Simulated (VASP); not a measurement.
# Ba3Ca (Pm-3m) in VASP: notebook

Ba3Ca is run at these levels: PBEsol; tasks: single point.

Everything below comes from runs of VASP 6.6.1. Logs are shortened: lines on timing, memory, paths and dates and some standing lists are left out, and cuts for length are marked.

## 1. The cell of the first run

Symmetry: Pm-3m, No. 221, cubic system. The conventional cell has a = 6.255 Å, b = 6.255 Å, c = 6.255 Å, α = 90.00°, β = 90.00°, γ = 90.00°. Within 5.8 Å of Ba (site symmetry 4/mmm) lie 8 Ba at 4.42 Å and 4 Ca at 4.42 Å. Ca (site symmetry m-3m) has 12 Ba at 4.42 Å within 5.8 Å.

## 2. Single point, PBEsol

The input, INCAR:

```
SYSTEM = Ba3Ca
ALGO     = Normal         ! electronic algorithm
EDIFF    = 1E-6           ! SCF threshold, eV
ENCUT    = 520            ! plane-wave cutoff, eV
GGA      = PS             ! functional
ISIF     = 2              ! what is computed and relaxed
ISMEAR   = 1              ! smearing method
LASPH    = .True.         ! aspherical terms in the spheres
LCHARG   = .True.         ! write CHGCAR
LELF     = .True.         ! ELF
LREAL    = .False.        ! projectors in reciprocal space
LVHAR    = .True.       
LWAVE    = .False.        ! write WAVECAR
NBANDS   = 28             ! bands
NELM     = 60             ! most SCF steps
PREC     = Accurate       ! precision mode
SIGMA    = 0.3            ! smearing width, eV
```

The input, KPOINTS:

```
k-points
0
Gamma
  4 4 4
  0 0 0
```

The input, POSCAR:

```
Ba3Ca
1.0
    6.2549310000      0.0000000000      0.0000000000
    0.0000000000      6.2549310000      0.0000000000
    0.0000000000      0.0000000000      6.2549310000
Ba Ca
3 1
Direct
    0.0000000000      0.5000000000      0.5000000000
    0.5000000000      0.0000000000      0.5000000000
    0.5000000000      0.5000000000      0.0000000000
    0.0000000000      0.0000000000      0.0000000000
```

Potentials or basis: VASP PAW PBE potentials, release 64 (Ba_sv, Ca_sv).

Run with:

```
$ cat potpaw_PBE.64/Ba_sv/POTCAR potpaw_PBE.64/Ca_sv/POTCAR > POTCAR
$ mpirun -np 1 vasp_std > vasp.out
```

OUTCAR:

```text
SYSTEM = Ba3Ca
   EDIFF = 1E-6
   ENCUT = 520
   GGA = PS
   ISIF = 2
   ISMEAR = 1
   LASPH = .True.
   LREAL = .False.
   NELM = 60
   PREC = Accurate

 ion  position               nearest neighbor table
   1  0.000  0.500  0.500-   2 4.42   3 4.42   3 4.42   2 4.42   2 4.42   3 4.42   3 4.42   2 4.42

   2  0.500  0.000  0.500-   1 4.42   3 4.42   3 4.42   1 4.42   3 4.42   3 4.42   1 4.42   1 4.42

   3  0.500  0.500  0.000-   1 4.42   2 4.42   1 4.42   2 4.42   2 4.42   2 4.42   1 4.42   1 4.42

   4  0.000  0.000  0.000-

  LATTYP: Found a simple cubic cell.
 ALAT       =     6.2549310000

  Lattice vectors:

 A1 = (   6.2549310000,   0.0000000000,   0.0000000000)
 A2 = (   0.0000000000,   6.2549310000,   0.0000000000)
 A3 = (   0.0000000000,   0.0000000000,   6.2549310000)

Analysis of symmetry for initial positions (statically):
=====================================================================
 Subroutine PRICEL returns:
 Original cell was already a primitive cell.

 Routine SETGRP: Setting up the symmetry group for a
 simple cubic supercell.

 Subroutine GETGRP returns: Found 48 space group operations
 (whereof 48 operations were pure point group operations)
 out of a pool of 48 trial point group operations.

The static configuration has the point symmetry O_h .

Analysis of symmetry for dynamics (positions and initial velocities):
=====================================================================
 Subroutine PRICEL returns:
 Original cell was already a primitive cell.

 Routine SETGRP: Setting up the symmetry group for a
 simple cubic supercell.

 Subroutine GETGRP returns: Found 48 space group operations
 (whereof 48 operations were pure point group operations)
 out of a pool of 48 trial point group operations.

The dynamic configuration has the point symmetry O_h .

 Subroutine INISYM returns: Found 48 space group operations
 (whereof 48 operations are pure point group operations),
 and found     1 'primitive' translations

----------------------------------------------------------------------------------------

                                     Primitive cell

  volume of cell :     244.7189

  direct lattice vectors                    reciprocal lattice vectors
     6.254931000  0.000000000  0.000000000     0.159873866  0.000000000  0.000000000
     0.000000000  6.254931000  0.000000000     0.000000000  0.159873866  0.000000000
     0.000000000  0.000000000  6.254931000     0.000000000  0.000000000  0.159873866

  length of vectors
     6.254931000  6.254931000  6.254931000     0.159873866  0.159873866  0.159873866

  position of ions in fractional coordinates (direct lattice)
     0.000000000  0.500000000  0.500000000
     0.500000000  0.000000000  0.500000000
     0.500000000  0.500000000  0.000000000
     0.000000000  0.000000000  0.000000000

  ion indices of the primitive-cell ions
   primitive index   ion index
                 1           1
                 2           2
                 3           3
                 4           4

----------------------------------------------------------------------------------------

 KPOINTS: k-points

Automatic generation of k-mesh.
 Grid dimensions read from file:
 generate k-points for:    4    4    4

 Generating k-lattice:

  Cartesian coordinates                     Fractional coordinates (reciprocal lattice)
     0.039968466  0.000000000  0.000000000     0.250000000  0.000000000  0.000000000
     0.000000000  0.039968466  0.000000000     0.000000000  0.250000000  0.000000000
     0.000000000  0.000000000  0.039968466     0.000000000  0.000000000  0.250000000

  Length of vectors
     0.039968466  0.039968466  0.039968466

  Shift w.r.t. Gamma in fractional coordinates (k-lattice)
     0.000000000  0.000000000  0.000000000

 Subroutine IBZKPT returns following result:
 ===========================================

 Found     10 irreducible k-points:

 Following reciprocal coordinates:
            Coordinates               Weight
  0.000000  0.000000  0.000000      1.000000
  0.250000  0.000000  0.000000      6.000000
  0.500000  0.000000  0.000000      3.000000
  0.250000  0.250000  0.000000     12.000000
  0.500000  0.250000  0.000000     12.000000
  0.500000  0.500000  0.000000      3.000000
  0.250000  0.250000  0.250000      8.000000
  0.500000  0.250000  0.250000     12.000000
  0.500000  0.500000  0.250000      6.000000
  0.500000  0.500000  0.500000      1.000000
   k-points           NKPTS =     10   k-points in BZ     NKDIM =     10   number of bands    NBANDS=     28
   number of dos      NEDOS =    301   number of ions     NIONS =      4
   total plane-waves  NPLWV = 110592
   dimension x,y,z NGX =    48 NGY =   48 NGZ =   48
   dimension x,y,z NGXF=    96 NGYF=   96 NGZF=   96
   ions per type =               3   1
   NGX,Y,Z   is equivalent  to a cutoff of  12.76, 12.76, 12.76 a.u.
   NGXF,Y,Z  is equivalent  to a cutoff of  25.52, 25.52, 25.52 a.u.
 SYSTEM =  Ba3Ca
   PREC   = accura    normal or accurate (medium, high low for compatibility)
   ISTART =      0    job   : 0-new  1-cont  2-samecut
   ICHARG =      2    charge: 1-file 2-atom 10-const
   ISPIN  =      1    spin polarized calculation?
   LNONCOLLINEAR =      F non collinear calculations
   LSORBIT =      F    spin-orbit coupling
   LASPH  =      T    aspherical Exc in radial PAW
   ENCUT  =  520.0 eV  38.22 Ry    6.18 a.u.  11.63 11.63 11.63*2*pi/ulx,y,z
   NELM   =     60;   NELMIN=  2; NELMDL= -5     # of ELM steps
   EDIFF  = 0.1E-05   stopping-criterion for ELM
   LREAL  =      F    real-space projection
   EDIFFG = 0.1E-04   stopping-criterion for IOM
   NSW    =      0    number of steps for IOM
   IBRION =     -1    ionic relax: 0-MD 1-quasi-New 2-CG
   NFREE  =      0    steps in history (QN), initial steepest desc. (CG)
   ISIF   =      2    stress and relaxation
   ISYM   =      2    0-nonsym 1-usesym 2-fastsym
   POTIM  = 0.5000    time-step for ionic-motion
   TEBEG  =    0.0;   TEEND  =   0.0 temperature during run
   PSTRESS=    0.0 pullay stress
   NELECT =      40.0000    total number of electrons
   NUPDOWN=      -1.0000    fix difference up-down
   EMIN   =  10.00;   EMAX   =-10.00  energy-range for DOS
   EFERMI =   0.00;   METHOD = LEGACY
   ISMEAR =     1;   SIGMA  =   0.30  broadening in eV -4-tet -1-fermi 0-gaus
   EFERMI_NEDOS =   21; number of points for ismear=-14 and -15
   IALGO  =     38    algorithm
   IMIX   =      4    mixing-type and parameters
     AMIX     =   0.40;   BMIX     =  1.00
     AMIX_MAG =   1.60;   BMIX_MAG =  1.00
  volume/ion in A,a.u.               =      61.18       412.86
  Fermi-wavevector in a.u.,A,eV,Ry     =   0.895102  1.691497 10.901080  0.801207
  Thomas-Fermi vector in A             =   2.017391
   LORBIT       =      0    0 simple, 1 ext, 2 COOP (PROOUT), +10 PAW based schemes
   GGA     = PS    functional components
   LHFCALC =     F    Hartree Fock is set to
   AEXX    =    0.0000 exact exchange contribution
   IVDW    =     0    specifies the selected vdW correction
   LEPSILON=     F    determine dielectric tensor
   LRPA    =     F    only Hartree local field effects (RPA)
 non-spin polarized calculation
 Methfessel and Paxton  Order N= 1 SIGMA  =   0.30
  energy-cutoff  :      520.00
  volume of cell :      244.72
 maximum number of plane-waves:      6704
 NGX is ok and might be reduce to    48
   NGX = 23   NGY = 23   NGZ = 23

 number of electron      40.0000009 magnetization

 Free energy of the ion-electron system (eV)
  ---------------------------------------------------
  ext. energy  EPLUGINS =         0.00000000
  ---------------------------------------------------
  free energy    TOTEN  =        -8.32954895 eV

  energy without entropy =       -8.32617367  energy(sigma->0) =       -8.32842386

 E-fermi :   1.4616     XC(G=0):  -7.3855

 val. band max:        1.4454957093   @ k =   0.0000   0.0000   0.0000
 cond. band min:       1.4932919990   @ k =   0.2500   0.2500   0.2500
 fundamental gap:      0.0477962897
 Fermi energy:         1.4615523776

 k-point     1 :       0.0000    0.0000    0.0000
  band No.  band energies     occupation
      1     -40.9664      2.00000
      2     -27.4585      2.00000
      3     -27.4131      2.00000
      4     -27.4131      2.00000
      5     -22.0067      2.00000
      6     -22.0067      2.00000
[... 20 lines left out ...]
     27       3.2633     -0.00000
     28       3.2633     -0.00000

 k-point     2 :       0.2500    0.0000    0.0000
  band No.  band energies     occupation
      1     -40.9664      2.00000
      2     -27.4527      2.00000
      3     -27.4189      2.00000
      4     -27.4131      2.00000
      5     -22.0068      2.00000
      6     -22.0067      2.00000
[... 20 lines left out ...]
     27       2.8821     -0.00000
     28       3.4433     -0.00000

 k-point     3 :       0.5000    0.0000    0.0000
  band No.  band energies     occupation
      1     -40.9664      2.00000
      2     -27.4434      2.00000
      3     -27.4282      2.00000
      4     -27.4130      2.00000
      5     -22.0068      2.00000
      6     -22.0067      2.00000
[... 20 lines left out ...]
     27       3.1667     -0.00000
     28       3.1722     -0.00000

 k-point     4 :       0.2500    0.2500    0.0000
  band No.  band energies     occupation
      1     -40.9664      2.00000
      2     -27.4476      2.00000
      3     -27.4206      2.00000
      4     -27.4164      2.00000
      5     -22.0068      2.00000
      6     -22.0068      2.00000
[... 144 lines left out ...]
     27       2.9963     -0.00000
     28       3.0261     -0.00000

 k-point     9 :       0.5000    0.5000    0.2500
  band No.  band energies     occupation
      1     -40.9664      2.00000
      2     -27.4281      2.00000
      3     -27.4281      2.00000
      4     -27.4281      2.00000
      5     -22.0069      2.00000
      6     -22.0069      2.00000
[... 20 lines left out ...]
     27       2.9278     -0.00000
     28       2.9311     -0.00000

 k-point    10 :       0.5000    0.5000    0.5000
  band No.  band energies     occupation
      1     -40.9664      2.00000
      2     -27.4280      2.00000
      3     -27.4280      2.00000
      4     -27.4280      2.00000
      5     -22.0069      2.00000
      6     -22.0069      2.00000
[... 20 lines left out ...]
     27       3.1180     -0.00000
     28       3.1234     -0.00000

------------------------ aborting loop because EDIFF is reached ----------------------------------------

  FORCE on cell =-STRESS in cart. coord.  units (eV):
  Direction    XX          YY          ZZ          XY          YZ          ZX
  --------------------------------------------------------------------------------------
  -------------------------------------------------------------------------------------
  Total       -1.5566785     -1.5566785     -1.5566785     -0.0000000      0.0000000      0.0000000
  in kB      -10.1915897    -10.1915897    -10.1915897     -0.0000000      0.0000000      0.0000000
  external PRESSURE =     -10.1915897 kB  Pullay stress =       0.0000000 kB

 VOLUME and BASIS-vectors are now :
 -----------------------------------------------------------------------------
  energy-cutoff  :      520.00
  volume of cell :      244.72
      direct lattice vectors                 reciprocal lattice vectors
     6.254931000  0.000000000  0.000000000     0.159873866  0.000000000  0.000000000
     0.000000000  6.254931000  0.000000000     0.000000000  0.159873866  0.000000000
     0.000000000  0.000000000  6.254931000     0.000000000  0.000000000  0.159873866

 POSITION                                       TOTAL-FORCE (eV/Angst)
 -----------------------------------------------------------------------------------
      0.00000      3.12747      3.12747         0.000000      0.000000      0.000000
      3.12747      0.00000      3.12747         0.000000      0.000000      0.000000
      3.12747      3.12747      0.00000         0.000000      0.000000      0.000000
      0.00000      0.00000      0.00000         0.000000      0.000000      0.000000
 -----------------------------------------------------------------------------------
    total drift:                                0.000000     -0.000000     -0.000000

  FREE ENERGIE OF THE ION-ELECTRON SYSTEM (eV)
  ---------------------------------------------------
  free  energy   TOTEN  =        -8.3295489529 eV

  energy  without entropy=       -8.3261736687  energy(sigma->0) =       -8.32842386
```

Wall time 1.8 min (1 thread of Intel Xeon 6975P-C, shared host); peak memory 0.34 GiB.

Results:

```yaml
Free_energy: -8.3295 eV
Pressure: -1.0 GPa
Band_gap_on_the_k_mesh: zero (band 20 reaches 1.71 eV, above the bottom of band 21 at 1.45 eV)
```

Caveat: the PAW data sets were made with another functional, which shifts forces and pressure a little; spin-orbit coupling is left out, which moves the levels of the heavy elements.

## 3. Single point, PBEsol

The input, INCAR:

```
SYSTEM = Ba3Ca
ALGO = Normal ; EDIFF = 1E-6
ENCUT = 520 ; GGA = PS
ISIF = 2 ; ISMEAR = 1
LASPH = .TRUE. ; LCHARG = .FALSE.
LREAL = .FALSE. ; LWAVE = .FALSE.
NBANDS = 28 ; NELM = 100
PREC = Accurate ; SIGMA = 0.2
```

The input, KPOINTS:

```
k-points
0
G
  4 4 4
  0 0 0
```

POSCAR is that of step 2.

Potentials or basis: VASP PAW PBE potentials, release 64 (Ba_sv, Ca_sv).

Run with:

```
$ cat potpaw_PBE.64/Ba_sv/POTCAR potpaw_PBE.64/Ca_sv/POTCAR > POTCAR
$ mpirun -np 1 vasp_std > vasp.out
```

Run time: 1.9 min. Hardware: 1 thread of Intel Xeon 6975P-C, shared host; peak memory 0.34 GiB.

It converged, with:

```
Free energy            : -8.3301 eV
Pressure               : -1.0 GPa
Band gap on the k mesh : zero (band 20 reaches 1.71 eV, above the bottom of band 21 at 1.44 eV)
```

Levels at points of the mesh, in eV from the Fermi level:
| k point | band 16 | band 17 | band 18 | band 19 | band 20 | band 21 | band 22 | band 23 | band 24 | band 25 |
| --- | --- | --- | --- | --- | --- | --- | --- | --- | --- | --- |
| (0.00, 0.00, 0.00) | -13.91 | -3.06 | -1.06 | -0.55 | -0.55 | -0.02 | -0.02 | -0.02 | 1.49 | 1.49 |
| (0.50, 0.00, 0.00) | -13.95 | -1.93 | -1.77 | -0.27 | 0.24 | 0.32 | 0.32 | 0.54 | 0.85 | 0.91 |
| (0.50, 0.50, 0.00) | -13.92 | -1.27 | -0.92 | -0.92 | -0.44 | 0.19 | 0.75 | 0.82 | 0.82 | 0.95 |
| (0.50, 0.50, 0.50) | -13.92 | -1.59 | -0.81 | -0.81 | -0.81 | 0.49 | 0.49 | 0.49 | 1.12 | 1.64 |

Caveat: the PAW data sets were made with another functional, which shifts forces and pressure a little; spin-orbit coupling is left out, which moves the levels of the heavy elements.

(Continued in part 2 of 2.)
